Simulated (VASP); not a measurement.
# Li11Ca4 (a cell with a defect) in VASP: single point with PBEsol

Aim: the single point of Li11Ca4 (a cell with a defect) with PBEsol.

All numbers are computed with VASP 6.6.1; they aren't measurements. Logs are shortened: lines on timing, memory, paths and dates and some standing lists are left out, and cuts for length are marked.

## 1. The cell of the first run

The cell holds a defect, 15 atoms: a = 10.654 Å, b = 10.654 Å, c = 5.327 Å, α = 60.00°, β = 60.00°, γ = 60.00°.

## 2. Single point, PBEsol

Input file INCAR:

```
SYSTEM = Li11Ca4
  ALGO = Normal
  EDIFF = 1E-6
  ENCUT = 650
  GGA = PS
  GGA_COMPAT = .False.
  ISIF = 2
  ISMEAR = -1
  LASPH = .True.
  LCHARG = .False.
  LREAL = .False.
  LWAVE = .False.
  NBANDS = 50
  NELM = 120
  PREC = Accurate
  SIGMA = 0.15
```

Input file KPOINTS:

```
k-points
0
Gamma
  3 3 3
  0 0 0
```

Input file POSCAR:

```
Li11Ca4
1.0
    0.0000000000      7.5337380000      7.5337380000
    7.5337380000      0.0000000000      7.5337380000
    3.7668690000      3.7668690000      0.0000000000
Li Ca
11 4
Direct
    0.1250000000      0.1250000000      0.2500000000
    0.0000000000      0.0000000000      0.0000000000
    0.3750000000      0.8750000000      0.7500000000
    0.1250000000      0.6250000000      0.2500000000
    0.0000000000      0.5000000000      0.0000000000
    0.8750000000      0.3750000000      0.7500000000
    0.6250000000      0.1250000000      0.2500000000
    0.5000000000      0.0000000000      0.0000000000
    0.8750000000      0.8750000000      0.7500000000
    0.6250000000      0.6250000000      0.2500000000
    0.5000000000      0.5000000000      0.0000000000
    0.2500000000      0.2500000000      0.5000000000
    0.2500000000      0.7500000000      0.5000000000
    0.7500000000      0.2500000000      0.5000000000
    0.7500000000      0.7500000000      0.5000000000
```

Potentials or basis: VASP PAW PBE potentials, release 64 (Li_sv, Ca_sv).

Launch:

```console
> cat potpaw_PBE.64/Li_sv/POTCAR potpaw_PBE.64/Ca_sv/POTCAR > POTCAR
> mpirun -np 1 vasp_std > vasp.out
```

OUTCAR:

```text
SYSTEM = Li11Ca4
   EDIFF = 1E-6
   ENCUT = 650
   GGA = PS
   ISIF = 2
   ISMEAR = -1
   LASPH = .True.
   LREAL = .False.
   NELM = 120
   PREC = Accurate

 ion  position               nearest neighbor table
   1  0.125  0.125  0.250-
   2  0.000  0.000  0.000-
   3  0.375  0.875  0.750-
   4  0.125  0.625  0.250-
   5  0.000  0.500  0.000-
   6  0.875  0.375  0.750-
   7  0.625  0.125  0.250-
   8  0.500  0.000  0.000-
   9  0.875  0.875  0.750-
  10  0.625  0.625  0.250-
  11  0.500  0.500  0.000-
  12  0.250  0.250  0.500-
  13  0.250  0.750  0.500-
  14  0.750  0.250  0.500-
  15  0.750  0.750  0.500-

  LATTYP: Found a base centered orthorhombic cell.
 ALAT       =    10.6543144550
 B/A-ratio  =     1.4142135624
 C/A-ratio  =     0.5000000000

  Lattice vectors:

 A1 = (  -3.7668690000,   3.7668690000,  -7.5337380000)
 A2 = (  -3.7668690000,   3.7668690000,   7.5337380000)
 A3 = (   3.7668690000,   3.7668690000,   0.0000000000)

Analysis of symmetry for initial positions (statically):
=====================================================================
 Subroutine PRICEL returns:
 Original cell was already a primitive cell.

 Routine SETGRP: Setting up the symmetry group for a
 base centered orthorhombic supercell.

 Subroutine GETGRP returns: Found  4 space group operations
 (whereof  4 operations were pure point group operations)
 out of a pool of  8 trial point group operations.

The static configuration has the point symmetry C_2v.

Analysis of symmetry for dynamics (positions and initial velocities):
=====================================================================
 Subroutine PRICEL returns:
 Original cell was already a primitive cell.

 Routine SETGRP: Setting up the symmetry group for a
 base centered orthorhombic supercell.

 Subroutine GETGRP returns: Found  4 space group operations
 (whereof  4 operations were pure point group operations)
 out of a pool of  8 trial point group operations.

The dynamic configuration has the point symmetry C_2v.

 Subroutine INISYM returns: Found  4 space group operations
 (whereof  4 operations are pure point group operations),
 and found     1 'primitive' translations

[... 114 lines left out ...]
   NELECT =      73.0000    total number of electrons
   NUPDOWN=      -1.0000    fix difference up-down
   EMIN   =  10.00;   EMAX   =-10.00  energy-range for DOS
   EFERMI =   0.00;   METHOD = LEGACY
   ISMEAR =    -1;   SIGMA  =   0.15  broadening in eV -4-tet -1-fermi 0-gaus
   EFERMI_NEDOS =   21; number of points for ismear=-14 and -15
   IALGO  =     38    algorithm
   IMIX   =      4    mixing-type and parameters
     AMIX     =   0.40;   BMIX     =  1.00
     AMIX_MAG =   1.60;   BMIX_MAG =  1.00
  volume/ion in A,a.u.               =      28.51       192.37
  Fermi-wavevector in a.u.,A,eV,Ry     =   0.908180  1.716211 11.221962  0.824791
  Thomas-Fermi vector in A             =   2.032076
   LORBIT       =      0    0 simple, 1 ext, 2 COOP (PROOUT), +10 PAW based schemes
   GGA     = PS    functional components
   LHFCALC =     F    Hartree Fock is set to
   AEXX    =    0.0000 exact exchange contribution
   IVDW    =     0    specifies the selected vdW correction
   LEPSILON=     F    determine dielectric tensor
   LRPA    =     F    only Hartree local field effects (RPA)
 non-spin polarized calculation
  energy-cutoff  :      650.00
  volume of cell :      427.59
 maximum number of plane-waves:     16143
 NGX is ok and might be reduce to    90
   NGX = 45   NGY = 45   NGZ = 23

 number of electron      72.9999996 magnetization

 Free energy of the ion-electron system (eV)
  ---------------------------------------------------
  ext. energy  EPLUGINS =         0.00000000
  ---------------------------------------------------
  free energy    TOTEN  =       -29.35827374 eV

  energy without entropy =      -28.62309172  energy(sigma->0) =      -28.99068273

 E-fermi :   0.8632     XC(G=0):  -7.1021

 val. band max:        0.8425059967   @ k =   0.3333   0.3333   0.3333
 cond. band min:       0.9143535631   @ k =   0.3333   0.0000   0.3333
 fundamental gap:      0.0718475664
 Fermi energy:         0.8632113182

 k-point     1 :       0.0000    0.0000    0.0000
  band No.  band energies     occupation
      1     -45.2584      2.00000
      2     -45.2369      2.00000
      3     -45.2369      2.00000
      4     -45.2055      2.00000
      5     -45.1717      2.00000
      6     -45.1482      2.00000
[... 397 lines left out ...]
     47       2.6241      0.00002
     48       2.8407      0.00000
 [bands above 48 left out]

------------------------ aborting loop because EDIFF is reached ----------------------------------------

  FORCE on cell =-STRESS in cart. coord.  units (eV):
  Direction    XX          YY          ZZ          XY          YZ          ZX
  --------------------------------------------------------------------------------------
  -------------------------------------------------------------------------------------
  Total       -2.1714215     -2.1714215     -1.8362869     -0.3916874      0.0000000      0.0000000
  in kB       -8.1362294     -8.1362294     -6.8804933     -1.4676368      0.0000000      0.0000000
  external PRESSURE =      -7.7176507 kB  Pullay stress =       0.0000000 kB

 VOLUME and BASIS-vectors are now :
 -----------------------------------------------------------------------------
  energy-cutoff  :      650.00
  volume of cell :      427.59
      direct lattice vectors                 reciprocal lattice vectors
     0.000000000  7.533738000  7.533738000    -0.066368116  0.066368116  0.066368116
     7.533738000  0.000000000  7.533738000     0.066368116 -0.066368116  0.066368116
     3.766869000  3.766869000  0.000000000     0.132736233  0.132736233 -0.132736233

 POSITION                                       TOTAL-FORCE (eV/Angst)
 -----------------------------------------------------------------------------------
      1.88343      1.88343      1.88343         0.000000      0.000000     -0.123628
      0.00000      0.00000      0.00000         0.000000      0.000000      0.007003
      9.41717      5.65030      9.41717        -0.000524      0.000524      0.002417
      5.65030      1.88343      5.65030         0.124124     -0.124124     -0.002827
      3.76687      0.00000      3.76687         0.021910     -0.021910     -0.021740
      5.65030      9.41717      9.41717         0.000524     -0.000524      0.002417
      1.88343      5.65030      5.65030        -0.124124      0.124124     -0.002827
      0.00000      3.76687      3.76687        -0.021910      0.021910     -0.021740
      9.41717      9.41717     13.18404         0.000000      0.000000      0.003383
      5.65030      5.65030      9.41717        -0.000000     -0.000000      0.106370
      3.76687      3.76687      7.53374         0.000000      0.000000      0.064425
      3.76687      3.76687      3.76687         0.000000      0.000000      0.252451
      7.53374      3.76687      7.53374        -0.129048      0.129048     -0.133653
      3.76687      7.53374      7.53374         0.129048     -0.129048     -0.133653
      7.53374      7.53374     11.30061         0.000000      0.000000      0.001602
 -----------------------------------------------------------------------------------
    total drift:                               -0.000000     -0.000000     -0.000107

  FREE ENERGIE OF THE ION-ELECTRON SYSTEM (eV)
  ---------------------------------------------------
  free  energy   TOTEN  =       -29.3582737405 eV

  energy  without entropy=      -28.6230917228  energy(sigma->0) =      -28.99068273
```

Wall time 5.9 min (1 thread of Intel Xeon Platinum 8488C (Sapphire Rapids), shared host); peak memory 0.82 GiB.

Results:

```yaml
Free_energy: -29.3583 eV
Pressure: -0.8 GPa
Largest_force: 0.252 eV/Å
Band_gap_on_the_k_mesh: zero (an odd number of electrons rules out a gap without spin polarisation)
```

Forces in eV/Å, atoms in the order of the input:
```
Li   0.000  0.000 -0.124
Li   0.000  0.000  0.007
Li  -0.001  0.001  0.002
Li   0.124 -0.124 -0.003
Li   0.022 -0.022 -0.022
Li   0.001 -0.001  0.002
Li  -0.124  0.124 -0.003
Li  -0.022  0.022 -0.022
Li   0.000  0.000  0.003
Li   0.000  0.000  0.106
Li   0.000  0.000  0.064
Ca   0.000  0.000  0.252
Ca  -0.129  0.129 -0.134
Ca   0.129 -0.129 -0.134
Ca   0.000  0.000  0.002
```

Stress tensor (GPa, compression positive):
```
-0.81 -0.15  0.00
-0.15 -0.81  0.00
 0.00  0.00 -0.69
```

Caveat: the k points lie up to 0.39 Å⁻¹ apart, too coarse for converged energies and pressures of a metal; the PAW data sets were made with another functional, which shifts forces and pressure a little.
